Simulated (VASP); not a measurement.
# SiGe (P6_3mc) in VASP: further runs

One crystal, SiGe, is run at these levels: RPBE, BLYP+D4; tasks: single point, relaxation of the atoms.

Everything below comes from runs of VASP 6.6.1. Logs are shortened: lines on timing, memory, paths and dates and some standing lists are left out, and cuts for length are marked.

## Step 1: Starting point

It takes space group P6_3mc (No. 186, hexagonal). Conventional cell: a = 3.904 Å, b = 3.904 Å, c = 6.451 Å, α = 90.00°, β = 90.00°, γ = 120.00°. Ge (site symmetry 3m) has 4 Si at 2.40 to 2.41 Å as nearest neighbours. Around Si (site symmetry 3m) lie 4 Ge at 2.40 to 2.41 Å.

The cell comes from a database or a generator and needn't be the stable form of this composition.

## Step 2: Single point, RPBE

The input, INCAR:

```
SYSTEM = SiGe
ALGO = Fast
EDIFF = 1E-7
ENCUT = 500
GGA = RP
ISIF = 2
ISMEAR = 0
LASPH = .TRUE.
LCHARG = .FALSE.
LREAL = .FALSE.
LWAVE = .FALSE.
NBANDS = 16
NELM = 60
PREC = Accurate
SIGMA = 0.02
```

The input, KPOINTS:

```
k-points
0
G
  8 8 4
  0 0 0
```

The input, POSCAR:

```
SiGe
3.9045
    0.999987526854      0.000000000000      0.000000000000
   -0.499993763427      0.866014601716      0.000000000000
    0.000000000000      0.000000000000      1.652140606992
Ge Si
2 2
Direct
    0.3333333333      0.6666666667      0.0003920000
    0.6666666667      0.3333333333      0.5003920000
    0.3333333333      0.6666666667      0.3746070000
    0.6666666667      0.3333333333      0.8746070000
```

Potentials or basis: VASP PAW PBE potentials, release 64 (Ge, Si).

Started as:

```sh
> cat potpaw_PBE.64/Ge/POTCAR potpaw_PBE.64/Si/POTCAR > POTCAR
> mpirun -np 1 vasp_std > vasp.out
```

OUTCAR:

```text
SYSTEM = SiGe
   EDIFF = 1E-7
   ENCUT = 500
   GGA = RP
   ISIF = 2
   ISMEAR = 0
   LASPH = .TRUE.
   LREAL = .FALSE.
   NELM = 60
   PREC = Accurate

 ion  position               nearest neighbor table
   1  0.333  0.667  0.000-   4 2.40   4 2.40   4 2.40   3 2.41
   2  0.667  0.333  0.500-   3 2.40   3 2.40   3 2.40   4 2.41
   3  0.333  0.667  0.375-   2 2.40   2 2.40   2 2.40   1 2.41
   4  0.667  0.333  0.875-   1 2.40   1 2.40   1 2.40   2 2.41

  LATTYP: Found a hexagonal cell.
 ALAT       =     3.9044512986
 C/A-ratio  =     1.6521612146

  Lattice vectors:

 A1 = (   3.9044512986,   0.0000000000,   0.0000000000)
 A2 = (  -1.9522256493,   3.3813540124,   0.0000000000)
 A3 = (   0.0000000000,   0.0000000000,   6.4507830000)

Analysis of symmetry for initial positions (statically):
=====================================================================
 Subroutine PRICEL returns:
 Original cell was already a primitive cell.

 Routine SETGRP: Setting up the symmetry group for a
 hexagonal supercell.

 Subroutine GETGRP returns: Found 12 space group operations
 (whereof  6 operations were pure point group operations)
 out of a pool of 24 trial point group operations.

The static configuration has the point symmetry C_3v.
 The point group associated with its full space group is C_6v.

Analysis of symmetry for dynamics (positions and initial velocities):
=====================================================================
 Subroutine PRICEL returns:
 Original cell was already a primitive cell.

 Routine SETGRP: Setting up the symmetry group for a
 hexagonal supercell.

 Subroutine GETGRP returns: Found 12 space group operations
 (whereof  6 operations were pure point group operations)
 out of a pool of 24 trial point group operations.

The dynamic configuration has the point symmetry C_3v.
 The point group associated with its full space group is C_6v.

 Subroutine INISYM returns: Found 12 space group operations
 (whereof  6 operations are pure point group operations),
 and found     1 'primitive' translations

----------------------------------------------------------------------------------------

                                     Primitive cell

  volume of cell :      85.1654

  direct lattice vectors                    reciprocal lattice vectors
     3.904451299  0.000000000  0.000000000     0.256117934  0.147869758  0.000000000
    -1.952225649  3.381354012  0.000000000     0.000000000  0.295739516  0.000000000
     0.000000000  0.000000000  6.450783000     0.000000000  0.000000000  0.155019941

  length of vectors
     3.904451299  3.904451299  6.450783000     0.295739516  0.295739516  0.155019941

  position of ions in fractional coordinates (direct lattice)
     0.333333333  0.666666667  0.000392000
     0.666666667  0.333333333  0.500392000
     0.333333333  0.666666667  0.374607000
     0.666666667  0.333333333  0.874607000

  ion indices of the primitive-cell ions
   primitive index   ion index
                 1           1
                 2           2
                 3           3
                 4           4

----------------------------------------------------------------------------------------

 KPOINTS: k-points

Automatic generation of k-mesh.
 Grid dimensions read from file:
 generate k-points for:    8    8    4

 Generating k-lattice:

  Cartesian coordinates                     Fractional coordinates (reciprocal lattice)
     0.032014742  0.018483720  0.000000000     0.125000000 -0.000000000  0.000000000
     0.000000000  0.036967440  0.000000000     0.000000000  0.125000000  0.000000000
     0.000000000  0.000000000  0.038754985     0.000000000  0.000000000  0.250000000

  Length of vectors
     0.036967440  0.036967440  0.038754985

  Shift w.r.t. Gamma in fractional coordinates (k-lattice)
     0.000000000  0.000000000  0.000000000

 Subroutine IBZKPT returns following result:
 ===========================================

 Found     30 irreducible k-points:

 Following reciprocal coordinates:
            Coordinates               Weight
  0.000000  0.000000  0.000000      1.000000
  0.125000  0.000000  0.000000      6.000000
  0.250000  0.000000  0.000000      6.000000
  0.375000  0.000000  0.000000      6.000000
  0.500000  0.000000  0.000000      3.000000
  0.125000  0.125000  0.000000      6.000000
[... 16 lines left out ...]
  0.250000  0.000000  0.500000      6.000000
  0.375000  0.000000  0.500000      6.000000
 [... further k-points ...]
   k-points           NKPTS =     30   k-points in BZ     NKDIM =     30   number of bands    NBANDS=     16
   number of dos      NEDOS =    301   number of ions     NIONS =      4
   total plane-waves  NPLWV =  37632
   dimension x,y,z NGX =    28 NGY =   28 NGZ =   48
   dimension x,y,z NGXF=    56 NGYF=   56 NGZF=   96
   ions per type =               2   2
   NGX,Y,Z   is equivalent  to a cutoff of  11.92, 11.92, 12.37 a.u.
[... 39 lines left out ...]
   IVDW    =     0    specifies the selected vdW correction
   LEPSILON=     F    determine dielectric tensor
   LRPA    =     F    only Hartree local field effects (RPA)
 non-spin polarized calculation
 RMM-DIIS sequential band-by-band and
 Gauss-broadening in eV      SIGMA  =   0.02
  energy-cutoff  :      500.00
  volume of cell :       85.17
 maximum number of plane-waves:      2192
   NGX = 15   NGY = 15   NGZ = 23

 number of electron      16.0000000 magnetization

 Free energy of the ion-electron system (eV)
  ---------------------------------------------------
  ext. energy  EPLUGINS =         0.00000000
  ---------------------------------------------------
  free energy    TOTEN  =       -18.36395055 eV

  energy without entropy =      -18.36395055  energy(sigma->0) =      -18.36395055

 E-fermi :   5.1828     XC(G=0):  -9.1683

 val. band max:        5.0505053193   @ k =   0.0000   0.0000   0.0000
 cond. band min:       5.5579123614   @ k =   0.5000   0.0000   0.0000
 fundamental gap:      0.5074070421
 Fermi energy:         5.1827801955

 k-point     1 :       0.0000    0.0000    0.0000
  band No.  band energies     occupation
      1      -7.5473      2.00000
      2      -5.4056      2.00000
      3      -2.3804      2.00000
      4       3.4728      2.00000
      5       3.4728      2.00000
      6       4.7442      2.00000
[... 8 lines left out ...]
     15       9.3324      0.00000
     16      11.5520      0.00000

 k-point     2 :       0.1250    0.0000    0.0000
  band No.  band energies     occupation
      1      -7.3722      2.00000
      2      -5.2278      2.00000
      3      -2.3162      2.00000
      4       2.1313      2.00000
      5       3.1225      2.00000
      6       3.5400      2.00000
[... 8 lines left out ...]
     15      10.0021      0.00000
     16      10.5897      0.00000

 k-point     3 :       0.2500    0.0000    0.0000
  band No.  band energies     occupation
      1      -6.8596      2.00000
      2      -4.7110      2.00000
      3      -2.3224      2.00000
      4       0.5784      2.00000
      5       1.4755      2.00000
      6       2.5091      2.00000
[... 8 lines left out ...]
     15      11.5596      0.00000
     16      11.6388      0.00000

 k-point     4 :       0.3750    0.0000    0.0000
  band No.  band energies     occupation
      1      -6.0781      2.00000
      2      -3.9914      2.00000
      3      -2.9119      2.00000
      4      -0.3361      2.00000
      5       0.1485      2.00000
      6       2.0544      2.00000
[... 8 lines left out ...]
     15      11.8877      0.00000
     16      12.7210      0.00000
[... 324 lines left out ...]
 k-point    22 :       0.1250    0.0000    0.5000
  band No.  band energies     occupation
      1      -6.6161      2.00000
      2      -6.6161      2.00000
      3       0.4589      2.00000
      4       0.4589      2.00000
      5       2.9402      2.00000
      6       2.9402      2.00000
[... 8 lines left out ...]
     15      10.6201      0.00000
     16      10.6201      0.00000

 k-point    23 :       0.2500    0.0000    0.5000
  band No.  band energies     occupation
      1      -6.1109      2.00000
      2      -6.1109      2.00000
      3      -0.3003      2.00000
      4      -0.3003      2.00000
      5       2.1022      2.00000
      6       2.1022      2.00000
[... 8 lines left out ...]
     15      10.9404      0.00000
     16      10.9404      0.00000

 k-point    24 :       0.3750    0.0000    0.5000
  band No.  band energies     occupation
      1      -5.3594      2.00000
      2      -5.3594      2.00000
      3      -1.7106      2.00000
      4      -1.7106      2.00000
      5       2.2759      2.00000
      6       2.2759      2.00000
[... 8 lines left out ...]
     15      12.6929      0.00000
     16      12.6929      0.00000

 [... further k-points ...]

------------------------ aborting loop because EDIFF is reached ----------------------------------------

  FORCE on cell =-STRESS in cart. coord.  units (eV):
  Direction    XX          YY          ZZ          XY          YZ          ZX
  --------------------------------------------------------------------------------------
  -------------------------------------------------------------------------------------
  Total        2.5180569      2.5180569      2.3887876      0.0000000      0.0000000      0.0000000
  in kB       47.3710533     47.3710533     44.9391690      0.0000000      0.0000000      0.0000000
  external PRESSURE =      46.5604252 kB  Pullay stress =       0.0000000 kB

 VOLUME and BASIS-vectors are now :
 -----------------------------------------------------------------------------
  energy-cutoff  :      500.00
  volume of cell :       85.17
      direct lattice vectors                 reciprocal lattice vectors
     3.904451299  0.000000000  0.000000000     0.256117934  0.147869758  0.000000000
    -1.952225649  3.381354012  0.000000000     0.000000000  0.295739516  0.000000000
     0.000000000  0.000000000  6.450783000     0.000000000  0.000000000  0.155019941

 POSITION                                       TOTAL-FORCE (eV/Angst)
 -----------------------------------------------------------------------------------
     -0.00000      2.25424      0.00253         0.000000     -0.000000      0.023726
      1.95223      1.12712      3.22792        -0.000000      0.000000      0.023726
     -0.00000      2.25424      2.41651         0.000000      0.000000     -0.023726
      1.95223      1.12712      5.64190        -0.000000     -0.000000     -0.023726
 -----------------------------------------------------------------------------------
    total drift:                               -0.000000      0.000000      0.000100

  FREE ENERGIE OF THE ION-ELECTRON SYSTEM (eV)
  ---------------------------------------------------
  free  energy   TOTEN  =       -18.3639505460 eV

  energy  without entropy=      -18.3639505460  energy(sigma->0) =      -18.36395055
```

Wall time 39 s (1 thread of AMD EPYC 7R13 (Zen 3), shared host); peak memory 0.16 GiB.

Results:

```
Free energy            : -18.3640 eV
Pressure               : 4.7 GPa
Largest force          : 0.024 eV/Å
Band gap on the k mesh : 0.51 eV, indirect (least direct gap 0.54 eV)
```

Forces in eV/Å, atoms in the order of the input:
```
Ge   0.000  0.000  0.024
Ge   0.000  0.000  0.024
Si   0.000  0.000 -0.024
Si   0.000  0.000 -0.024
```

Levels at points of the mesh, in eV from the valence-band top:
| k point | band 4 | band 5 | band 6 | band 7 | band 8 | band 9 | band 10 | band 11 | band 12 | band 13 |
| --- | --- | --- | --- | --- | --- | --- | --- | --- | --- | --- |
| (0.00, 0.00, 0.00) | -1.58 | -1.58 | -0.31 | 0.00 | 0.00 | 0.54 | 1.60 | 2.07 | 2.07 | 2.70 |
| (0.50, 0.00, 0.00) | -6.37 | -4.71 | -3.16 | -2.97 | -1.53 | 0.51 | 2.07 | 3.34 | 3.36 | 4.24 |
| (0.00, 0.00, 0.50) | -4.52 | -0.96 | -0.96 | -0.96 | -0.96 | 1.32 | 1.32 | 3.11 | 3.11 | 3.11 |
| (0.50, 0.00, 0.50) | -7.56 | -2.58 | -2.58 | -2.51 | -2.51 | 0.77 | 0.77 | 1.88 | 1.88 | 5.80 |

Caveat: the PAW data sets were made with another functional, which shifts forces and pressure a little. Expect the measured gap to be larger: semilocal functionals such as RPBE lack the derivative discontinuity.

## Step 3: Single point, RPBE

The input, run.py:

```python
from ase.calculators.vasp import Vasp
from ase.dft.bandgap import bandgap
from ase.io import read

atoms = read('SiGe.cif', primitive_cell=True, subtrans_included=False)
calc = Vasp(
    directory='calc',
    xc='rpbe',
    pp='PBE',
    setups='minimal',
    prec='Accurate',
    encut=500,
    ediff=1e-06,
    ismear=0,
    sigma=0.02,
    lreal=False,
    lasph=True,
    nelm=60,
    algo='Fast',
    isif=2,
    lwave=False,
    lcharg=True,
    lelf=True,
    lvhar=True,
    kpts=[8, 8, 4],
    gamma=True,
    nbands=16,
)
atoms.calc = calc

print('energy (eV):', atoms.get_potential_energy())
print('free energy (eV):', atoms.get_potential_energy(force_consistent=True))
print('forces (eV/A):')
print(atoms.get_forces())
print('stress (eV/A^3, Voigt):', atoms.get_stress())
print('Fermi level (eV):', calc.get_fermi_level())
gap, top, bottom = bandgap(calc)
print('band gap (eV):', gap, 'from (spin, k, band)', top, 'to', bottom)
```

The input, SiGe.cif:

```cif
data_SiGe
_cell_length_a 3.90445130
_cell_length_b 3.90445130
_cell_length_c 6.45078300
_cell_angle_alpha 90.00000000
_cell_angle_beta 90.00000000
_cell_angle_gamma 120.00000000
_space_group_name_H-M_alt 'P6_3mc'
_space_group_name_Hall 'P 6c -2c'
_space_group_IT_number 186
loop_
_space_group_symop_operation_xyz
'x,y,z'
'x-y,x,z+1/2'
'-y,x-y,z'
'-x,-y,z+1/2'
'-x+y,-x,z'
'y,-x+y,z+1/2'
'y,x,z+1/2'
'x,x-y,z'
'x-y,-y,z+1/2'
'-y,-x,z'
'-x,-x+y,z+1/2'
'-x+y,y,z'
loop_
_atom_site_label
_atom_site_type_symbol
_atom_site_symmetry_multiplicity
_atom_site_Wyckoff_symbol
_atom_site_fract_x
_atom_site_fract_y
_atom_site_fract_z
_atom_site_occupancy
Ge1 Ge 2 b 0.3333333333 0.6666666667 0.0003920000 1
Si1 Si 2 b 0.3333333333 0.6666666667 0.3746070000 1
```

Potentials or basis: VASP PAW PBE potentials, release 64 (Ge, Si).

Started as:

```sh
> python run.py
```

It took 44 s on 1 thread of AMD EPYC 7R13 (Zen 3), shared host; peak memory 0.16 GiB.

It converged, with:

| Item | Value |
| --- | --- |
| Free energy | -18.3640 eV |
| Pressure | 4.7 GPa |
| Largest force | 0.024 eV/Å |
| Band gap on the k mesh | 0.51 eV, indirect (least direct gap 0.54 eV) |

Forces in eV/Å, atoms in the order of the input:
```
Ge   0.000  0.000  0.024
Ge   0.000  0.000  0.024
Si   0.000  0.000 -0.024
Si   0.000  0.000 -0.024
```

Stress tensor (GPa, compression positive):
```
4.73 0.00 0.00
0.00 4.73 0.00
0.00 0.00 4.49
```

Levels at points of the mesh, in eV from the valence-band top:
```csv
k point,band 5,band 6,band 7,band 8,band 9,band 10,band 11,band 12
"(0.00, 0.00, 0.00)",-1.58,-0.31,0.00,0.00,0.54,1.60,2.07,2.07
"(0.50, 0.00, 0.00)",-4.71,-3.16,-2.97,-1.53,0.51,2.07,3.34,3.36
"(0.00, 0.00, 0.50)",-0.96,-0.96,-0.96,-0.96,1.32,1.32,3.11,3.11
"(0.50, 0.00, 0.50)",-2.58,-2.58,-2.51,-2.51,0.77,0.77,1.88,1.88
```

Caveat: the PAW data sets were made with another functional, which shifts forces and pressure a little. A k mesh can miss the band edges.

## Step 4: Relaxation of the atoms, BLYP+D4 (cell strained at random at fixed volume)

The input, INCAR:

```
PREC = Accurate ; ENCUT = 500
EDIFF = 1E-5 ; ISMEAR = 0
SIGMA = 0.05 ; LREAL = F
LASPH = T ; NELM = 80
ALGO = Normal ; ISIF = 2
LWAVE = F ; LCHARG = F
GGA = B5 ; ALDAX = 1.0
AGGAX = 1.0 ; AGGAC = 1.0
ALDAC = 0.0 ; IVDW = 13
VDW_S6 = 1.0 ; VDW_S8 = 2.34076671
VDW_A1 = 0.44488865 ; VDW_A2 = 4.0933009
IBRION = 2 ; NSW = 40
EDIFFG = -0.01
```

The input, KPOINTS:

```
Automatic mesh
0
Gamma
  8 8 4
```

The input, POSCAR:

```
SiGe
3.8729
    0.999963076764      0.004760515376     -0.005602778280
   -0.495858658886      0.860070748018      0.015364713780
   -0.009256629399      0.023967827726      1.700389630509
Ge Si
2 2
Direct
    0.3333333333      0.6666666667      0.0003920000
    0.6666666667      0.3333333333      0.5003920000
    0.3333333333      0.6666666667      0.3746070000
    0.6666666667      0.3333333333      0.8746070000
```

Started as:

```sh
> cat potpaw_PBE.64/Ge/POTCAR potpaw_PBE.64/Si/POTCAR > POTCAR
> mpirun -np 1 vasp_std > vasp.out
```

It took 3.7 min on 1 thread of AMD EPYC 7R13 (Zen 3), shared host; peak memory 0.24 GiB.

Results (log left out):

| Item | Value |
| --- | --- |
| Free energy | -19.2094 eV |
| Energy gained by relaxing | 3.3 meV/atom |
| Ionic steps | 5 |
| Pressure after relaxing | 1.7 GPa |
| Largest force after relaxing | 0.010 eV/Å |
| Band gap on the k mesh | 0.39 eV, indirect (least direct gap 0.78 eV) |
| Dispersion energy per atom | -0.628 eV |

Forces in eV/Å, atoms in the order of the input:
```
Ge   0.001  0.001 -0.010
Ge  -0.001  0.001 -0.009
Si   0.002  0.000  0.009
Si  -0.002 -0.002  0.010
```

Stress tensor (GPa, compression positive):
```
 3.10 -0.59  0.49
-0.59  3.60 -1.28
 0.49 -1.28 -1.58
```

The path:
```
step  energy change (eV)  largest force (eV/Å)  pressure (GPa)
   1              0.0000                0.4084            1.92
   2             -0.0125                0.0873            1.69
   3             -0.0131                0.0266            1.72
   4             -0.0131                0.0282            1.71
   5             -0.0131                0.0099            1.71
```

Final structure:
```cif
data_structure
_symmetry_space_group_name_H-M 'P 1'
_symmetry_Int_Tables_number 1
_cell_length_a 3.8729
_cell_length_b 3.8454
_cell_length_c 6.5862
_cell_angle_alpha 88.258
_cell_angle_beta 90.629
_cell_angle_gamma 119.693
_cell_volume 85.17
loop_
_atom_site_label
_atom_site_type_symbol
_atom_site_fract_x
_atom_site_fract_y
_atom_site_fract_z
_atom_site_occupancy
Ge1 Ge 0.33183 0.66392 0.00257 1
Ge2 Ge 0.66743 0.33153 0.50257 1
Si1 Si 0.33260 0.66849 0.37243 1
Si2 Si 0.66814 0.33606 0.87243 1
```

Levels at points of the mesh, in eV from the valence-band top:
```tsv
k point	band 4	band 5	band 6	band 7	band 8	band 9	band 10	band 11	band 12
(0.00, 0.00, 0.00)	-1.55	-1.45	-0.66	-0.12	0.00	0.78	0.96	2.14	2.19
(0.50, 0.00, 0.00)	-6.60	-4.78	-3.08	-3.03	-1.55	0.74	1.96	3.13	3.48
(0.00, 0.50, 0.00)	-6.58	-4.76	-3.14	-3.05	-1.65	0.62	1.86	3.06	3.35
(0.50, 0.50, 0.00)	-6.58	-4.76	-3.15	-3.05	-1.66	0.60	1.83	3.06	3.35
(0.00, 0.00, 0.50)	-4.85	-1.00	-0.99	-0.88	-0.87	1.49	1.49	3.15	3.15
(0.50, 0.00, 0.50)	-7.68	-2.86	-2.81	-2.43	-2.43	0.61	0.65	1.92	1.95
(0.00, 0.50, 0.50)	-7.64	-2.96	-2.70	-2.54	-2.52	0.49	0.67	1.79	2.02
(0.50, 0.50, 0.50)	-7.64	-2.94	-2.72	-2.55	-2.53	0.50	0.64	1.80	1.99
```

Caveat: the PAW data sets were made with another functional, which shifts forces and pressure a little.
